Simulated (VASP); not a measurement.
# PIr2 (Fm-3m) in VASP: single point with r2SCAN

Aim: the single point of PIr2 with r2SCAN.

All numbers are computed with VASP 6.6.1; they aren't measurements. Logs are shortened: lines on timing, memory, paths and dates and some standing lists are left out, and cuts for length are marked.

### Step 1. The cell of the first run

The structure is cubic, space group Fm-3m (No. 225). Conventional cell: a = 5.535 Å, b = 5.535 Å, c = 5.535 Å, α = 90.00°, β = 90.00°, γ = 90.00°. Within 3.2 Å of P (site symmetry m-3m) lie 8 Ir at 2.40 Å. Ir (site symmetry -43m) has 4 P at 2.40 Å and 6 Ir at 2.77 Å within 3.2 Å.

### Step 2. Single point, r2SCAN

The input, POSCAR:

```
PIr2
1.0
    0.0000000000      2.7672641300      2.7672641300
    2.7672641300      0.0000000000      2.7672641300
    2.7672641300      2.7672641300      0.0000000000
P Ir
1 2
Direct
    0.0000000000      0.0000000000      0.0000000000
    0.2500000000      0.2500000000      0.2500000000
    0.7500000000      0.7500000000      0.7500000000
```

The input, INCAR.step1:

```
SYSTEM = PIr2
PREC     = Accurate       ! precision mode
ENCUT    = 550            ! plane-wave cutoff, eV
ISMEAR   = -1             ! smearing method
SIGMA    = 0.1            ! smearing width, eV
LREAL    = .FALSE.        ! projectors in reciprocal space
LASPH    = .TRUE.         ! aspherical terms in the spheres
NELM     = 120            ! most SCF steps
NBANDS   = 26             ! bands
GGA      = PE             ! functional
ALGO     = Normal         ! electronic algorithm
EDIFF    = 1E-5           ! SCF threshold, eV
LWAVE    = .TRUE.         ! write WAVECAR
LCHARG   = .FALSE.        ! write CHGCAR
GGA_COMPAT= .FALSE.
```

The input, INCAR.step2:

```
SYSTEM = PIr2
PREC     = Accurate       ! precision mode
ENCUT    = 550            ! plane-wave cutoff, eV
EDIFF    = 1E-6           ! SCF threshold, eV
ISMEAR   = -1             ! smearing method
SIGMA    = 0.1            ! smearing width, eV
LREAL    = .FALSE.        ! projectors in reciprocal space
LASPH    = .TRUE.         ! aspherical terms in the spheres
NELM     = 120            ! most SCF steps
ALGO     = Normal         ! electronic algorithm
ISIF     = 2              ! what is computed and relaxed
LWAVE    = .FALSE.        ! write WAVECAR
LCHARG   = .FALSE.        ! write CHGCAR
METAGGA  = R2SCAN         ! meta-GGA
LMIXTAU  = .TRUE.       
NBANDS   = 26             ! bands
ISTART   = 1            
GGA_COMPAT= .FALSE.
```

The input, KPOINTS:

```
regular mesh
0
G
  11 11 11
  0 0 0
```

Potentials or basis: VASP PAW PBE potentials, release 64 (P, Ir_sv_GW).

Command:

```console
$ cat potpaw_PBE.64/P/POTCAR potpaw_PBE.64/Ir_sv_GW/POTCAR > POTCAR
$ cp INCAR.step1 INCAR
$ mpirun -np 1 vasp_std > vasp.out
$ cp INCAR.step2 INCAR
$ mpirun -np 1 vasp_std > vasp.out
```

OUTCAR:

```text
SYSTEM = PIr2
   PREC = Accurate
   ENCUT = 550
   EDIFF = 1E-6
   ISMEAR = -1
   LREAL = .FALSE.
   LASPH = .TRUE.
   NELM = 120
   ISIF = 2
   METAGGA = R2SCAN
   ISTART = 1

 ion  position               nearest neighbor table
   1  0.000  0.000  0.000-   3 2.40   3 2.40   3 2.40   2 2.40   3 2.40   2 2.40   2 2.40   2 2.40

   2  0.250  0.250  0.250-   1 2.40   1 2.40   1 2.40   1 2.40   3 2.77   3 2.77   3 2.77   3 2.77
                             3 2.77   3 2.77
   3  0.750  0.750  0.750-   1 2.40   1 2.40   1 2.40   1 2.40   2 2.77   2 2.77   2 2.77   2 2.77
                             2 2.77   2 2.77

  LATTYP: Found a face centered cubic cell.
 ALAT       =     5.5345282600

  Lattice vectors:

 A1 = (   0.0000000000,   2.7672641300,   2.7672641300)
 A2 = (   2.7672641300,   0.0000000000,   2.7672641300)
 A3 = (   2.7672641300,   2.7672641300,   0.0000000000)

Analysis of symmetry for initial positions (statically):
=====================================================================
 Subroutine PRICEL returns:
 Original cell was already a primitive cell.

 Routine SETGRP: Setting up the symmetry group for a
 face centered cubic supercell.

 Subroutine GETGRP returns: Found 48 space group operations
 (whereof 48 operations were pure point group operations)
 out of a pool of 48 trial point group operations.

The static configuration has the point symmetry O_h .

Analysis of symmetry for dynamics (positions and initial velocities):
=====================================================================
 Subroutine PRICEL returns:
 Original cell was already a primitive cell.

 Routine SETGRP: Setting up the symmetry group for a
 face centered cubic supercell.

 Subroutine GETGRP returns: Found 48 space group operations
 (whereof 48 operations were pure point group operations)
 out of a pool of 48 trial point group operations.

The dynamic configuration has the point symmetry O_h .

 Subroutine INISYM returns: Found 48 space group operations
 (whereof 48 operations are pure point group operations),
 and found     1 'primitive' translations

----------------------------------------------------------------------------------------

                                     Primitive cell

  volume of cell :      42.3820

  direct lattice vectors                    reciprocal lattice vectors
     0.000000000  2.767264130  2.767264130    -0.180683873  0.180683873  0.180683873
     2.767264130  0.000000000  2.767264130     0.180683873 -0.180683873  0.180683873
     2.767264130  2.767264130  0.000000000     0.180683873  0.180683873 -0.180683873

  length of vectors
     3.913502463  3.913502463  3.913502463     0.312953648  0.312953648  0.312953648

  position of ions in fractional coordinates (direct lattice)
     0.000000000  0.000000000  0.000000000
     0.250000000  0.250000000  0.250000000
     0.750000000  0.750000000  0.750000000

  ion indices of the primitive-cell ions
   primitive index   ion index
                 1           1
                 2           2
                 3           3

----------------------------------------------------------------------------------------

 KPOINTS: regular mesh

Automatic generation of k-mesh.
 Grid dimensions read from file:
 generate k-points for:   11   11   11

 Generating k-lattice:

  Cartesian coordinates                     Fractional coordinates (reciprocal lattice)
    -0.016425807  0.016425807  0.016425807     0.090909091  0.000000000  0.000000000
     0.016425807 -0.016425807  0.016425807     0.000000000  0.090909091  0.000000000
     0.016425807  0.016425807 -0.016425807     0.000000000  0.000000000  0.090909091

  Length of vectors
     0.028450332  0.028450332  0.028450332

  Shift w.r.t. Gamma in fractional coordinates (k-lattice)
     0.000000000  0.000000000  0.000000000

 Subroutine IBZKPT returns following result:
 ===========================================

 Found     56 irreducible k-points:

 Following reciprocal coordinates:
            Coordinates               Weight
  0.000000  0.000000  0.000000      1.000000
  0.090909  0.000000  0.000000      8.000000
  0.181818  0.000000  0.000000      8.000000
  0.272727  0.000000  0.000000      8.000000
  0.363636  0.000000  0.000000      8.000000
  0.454545  0.000000  0.000000      8.000000
[... 16 lines left out ...]
 -0.272727  0.181818  0.000000     24.000000
 -0.181818  0.181818  0.000000     12.000000
 [... further k-points ...]
   k-points           NKPTS =     56   k-points in BZ     NKDIM =     56   number of bands    NBANDS=     26
   number of dos      NEDOS =    301   number of ions     NIONS =      3
   total plane-waves  NPLWV =  27000
   dimension x,y,z NGX =    30 NGY =   30 NGZ =   30
   dimension x,y,z NGXF=    60 NGYF=   60 NGZF=   60
   ions per type =               1   2
   NGX,Y,Z   is equivalent  to a cutoff of  12.74, 12.74, 12.74 a.u.
   NGXF,Y,Z  is equivalent  to a cutoff of  25.49, 25.49, 25.49 a.u.
 SYSTEM =  PIr2
   PREC   = accura    normal or accurate (medium, high low for compatibility)
   ISTART =      1    job   : 0-new  1-cont  2-samecut
   ICHARG =      0    charge: 1-file 2-atom 10-const
   ISPIN  =      1    spin polarized calculation?
   LNONCOLLINEAR =      F non collinear calculations
   LSORBIT =      F    spin-orbit coupling
   LASPH  =      T    aspherical Exc in radial PAW
   ENCUT  =  550.0 eV  40.42 Ry    6.36 a.u.   7.48  7.48  7.48*2*pi/ulx,y,z
   NELM   =    120;   NELMIN=  2; NELMDL=  0     # of ELM steps
   EDIFF  = 0.1E-05   stopping-criterion for ELM
   LREAL  =      F    real-space projection
   EDIFFG = 0.1E-04   stopping-criterion for IOM
   NSW    =      0    number of steps for IOM
   IBRION =     -1    ionic relax: 0-MD 1-quasi-New 2-CG
   NFREE  =      0    steps in history (QN), initial steepest desc. (CG)
   ISIF   =      2    stress and relaxation
   ISYM   =      2    0-nonsym 1-usesym 2-fastsym
   POTIM  = 0.5000    time-step for ionic-motion
   TEBEG  =    0.0;   TEEND  =   0.0 temperature during run
   PSTRESS=    0.0 pullay stress
   NELECT =      39.0000    total number of electrons
   NUPDOWN=      -1.0000    fix difference up-down
   EMIN   =  10.00;   EMAX   =-10.00  energy-range for DOS
   EFERMI =   0.00;   METHOD = LEGACY
   ISMEAR =    -1;   SIGMA  =   0.10  broadening in eV -4-tet -1-fermi 0-gaus
   EFERMI_NEDOS =   21; number of points for ismear=-14 and -15
   IALGO  =     38    algorithm
   IMIX   =      4    mixing-type and parameters
     AMIX     =   0.40;   BMIX     =  1.00
     AMIX_MAG =   1.60;   BMIX_MAG =  1.00
  volume/ion in A,a.u.               =      14.13        95.34
  Fermi-wavevector in a.u.,A,eV,Ry     =   1.592340  3.009086 34.498199  2.535546
  Thomas-Fermi vector in A             =   2.690740
   LORBIT       =      0    0 simple, 1 ext, 2 COOP (PROOUT), +10 PAW based schemes
   METAGGA = R2SCAN    functional components
   LHFCALC =     F    Hartree Fock is set to
   AEXX    =    0.0000 exact exchange contribution
   IVDW    =     0    specifies the selected vdW correction
   LEPSILON=     F    determine dielectric tensor
   LRPA    =     F    only Hartree local field effects (RPA)
 non-spin polarized calculation
  energy-cutoff  :      550.00
  volume of cell :       42.38
 maximum number of plane-waves:      1259
 NGX is ok and might be reduce to    30
   NGX = 15   NGY = 15   NGZ = 15

 number of electron      38.9999999 magnetization

 Free energy of the ion-electron system (eV)
  ---------------------------------------------------
  ext. energy  EPLUGINS =         0.00000000
  ---------------------------------------------------
  free energy    TOTEN  =      -116.20122447 eV

  energy without entropy =     -116.17596835  energy(sigma->0) =     -116.18859641

 E-fermi :  11.5488     XC(G=0): -14.4180

 val. band max:       11.5174657715   @ k =   0.2727   0.0000   0.0000
 cond. band min:      11.5899645404   @ k =   0.3636   0.2727   0.0909
 fundamental gap:      0.0724987689
 Fermi energy:        11.5488492688

 k-point     1 :       0.0000    0.0000    0.0000
  band No.  band energies     occupation
      1     -82.8436      2.00000
      2     -82.7849      2.00000
      3     -39.2848      2.00000
      4     -39.2848      2.00000
      5     -39.2848      2.00000
      6     -38.9813      2.00000
[... 18 lines left out ...]
     25      16.7030      0.00000
     26      16.7030      0.00000

 k-point     2 :       0.0909    0.0000    0.0000
  band No.  band energies     occupation
      1     -82.8424      2.00000
      2     -82.7862      2.00000
      3     -39.2802      2.00000
      4     -39.2790      2.00000
      5     -39.2790      2.00000
      6     -38.9888      2.00000
[... 18 lines left out ...]
     25      17.3257      0.00000
     26      17.3257      0.00000

 k-point     3 :       0.1818    0.0000    0.0000
  band No.  band energies     occupation
      1     -82.8391      2.00000
      2     -82.7896      2.00000
      3     -39.2649      2.00000
      4     -39.2620      2.00000
      5     -39.2620      2.00000
      6     -39.0110      2.00000
[... 18 lines left out ...]
     25      18.3902      0.00000
     26      18.3902      0.00000

 k-point     4 :       0.2727    0.0000    0.0000
  band No.  band energies     occupation
      1     -82.8336      2.00000
      2     -82.7949      2.00000
      3     -39.2406      2.00000
      4     -39.2349      2.00000
      5     -39.2349      2.00000
      6     -39.0437      2.00000
[... 18 lines left out ...]
     25      19.3225      0.00000
     26      19.3225      0.00000
[... 496 lines left out ...]
      1     -82.8195      2.00000
      2     -82.8085      2.00000
      3     -39.3082      2.00000
      4     -39.1870      2.00000
      5     -39.1787      2.00000
      6     -39.1025      2.00000
[... 18 lines left out ...]
     25      20.3894      0.00000
     26      21.3393      0.00000

 k-point    23 :      -0.2727    0.1818    0.0000
  band No.  band energies     occupation
      1     -82.8263      2.00000
      2     -82.8019      2.00000
      3     -39.3171      2.00000
      4     -39.1486      2.00000
      5     -39.1421      2.00000
      6     -39.1399      2.00000
[... 18 lines left out ...]
     25      19.5157      0.00000
     26      21.7486      0.00000

 k-point    24 :      -0.1818    0.1818    0.0000
  band No.  band energies     occupation
      1     -82.8324      2.00000
      2     -82.7962      2.00000
      3     -39.3119      2.00000
      4     -39.1924      2.00000
      5     -39.1871      2.00000
      6     -39.0923      2.00000
[... 18 lines left out ...]
     25      18.8466      0.00000
     26      21.0596      0.00000

 [... further k-points ...]

------------------------ aborting loop because EDIFF is reached ----------------------------------------

  FORCE on cell =-STRESS in cart. coord.  units (eV):
  Direction    XX          YY          ZZ          XY          YZ          ZX
  --------------------------------------------------------------------------------------
  -------------------------------------------------------------------------------------
  Total        0.1189518      0.1189518      0.1189518      0.0000000      0.0000000     -0.0000000
  in kB        4.4967620      4.4967620      4.4967620      0.0000000      0.0000000     -0.0000000
  external PRESSURE =       4.4967620 kB  Pullay stress =       0.0000000 kB

 VOLUME and BASIS-vectors are now :
 -----------------------------------------------------------------------------
  energy-cutoff  :      550.00
  volume of cell :       42.38
      direct lattice vectors                 reciprocal lattice vectors
     0.000000000  2.767264130  2.767264130    -0.180683873  0.180683873  0.180683873
     2.767264130  0.000000000  2.767264130     0.180683873 -0.180683873  0.180683873
     2.767264130  2.767264130  0.000000000     0.180683873  0.180683873 -0.180683873

 POSITION                                       TOTAL-FORCE (eV/Angst)
 -----------------------------------------------------------------------------------
      0.00000      0.00000      0.00000         0.000000      0.000000     -0.000000
      1.38363      1.38363      1.38363         0.000000      0.000000     -0.000000
      4.15090      4.15090      4.15090        -0.000000     -0.000000      0.000000
 -----------------------------------------------------------------------------------
    total drift:                               -0.000000      0.000000      0.000000

  FREE ENERGIE OF THE ION-ELECTRON SYSTEM (eV)
  ---------------------------------------------------
  free  energy   TOTEN  =      -116.2012244690 eV

  energy  without entropy=     -116.1759683473  energy(sigma->0) =     -116.18859641
```

Run time: 2.8 min. Hardware: 1 thread of Intel Xeon Platinum 8488C (Sapphire Rapids), shared host; peak memory 0.21 GiB.

Results:

```yaml
Free_energy: -116.2012 eV
Pressure: 0.4 GPa
Band_gap_on_the_k_mesh: zero (an odd number of electrons rules out a gap without spin polarisation)
```

Caveat: the PAW data sets were made with another functional, which shifts forces and pressure a little; spin-orbit coupling is left out, which moves the levels of the heavy elements.
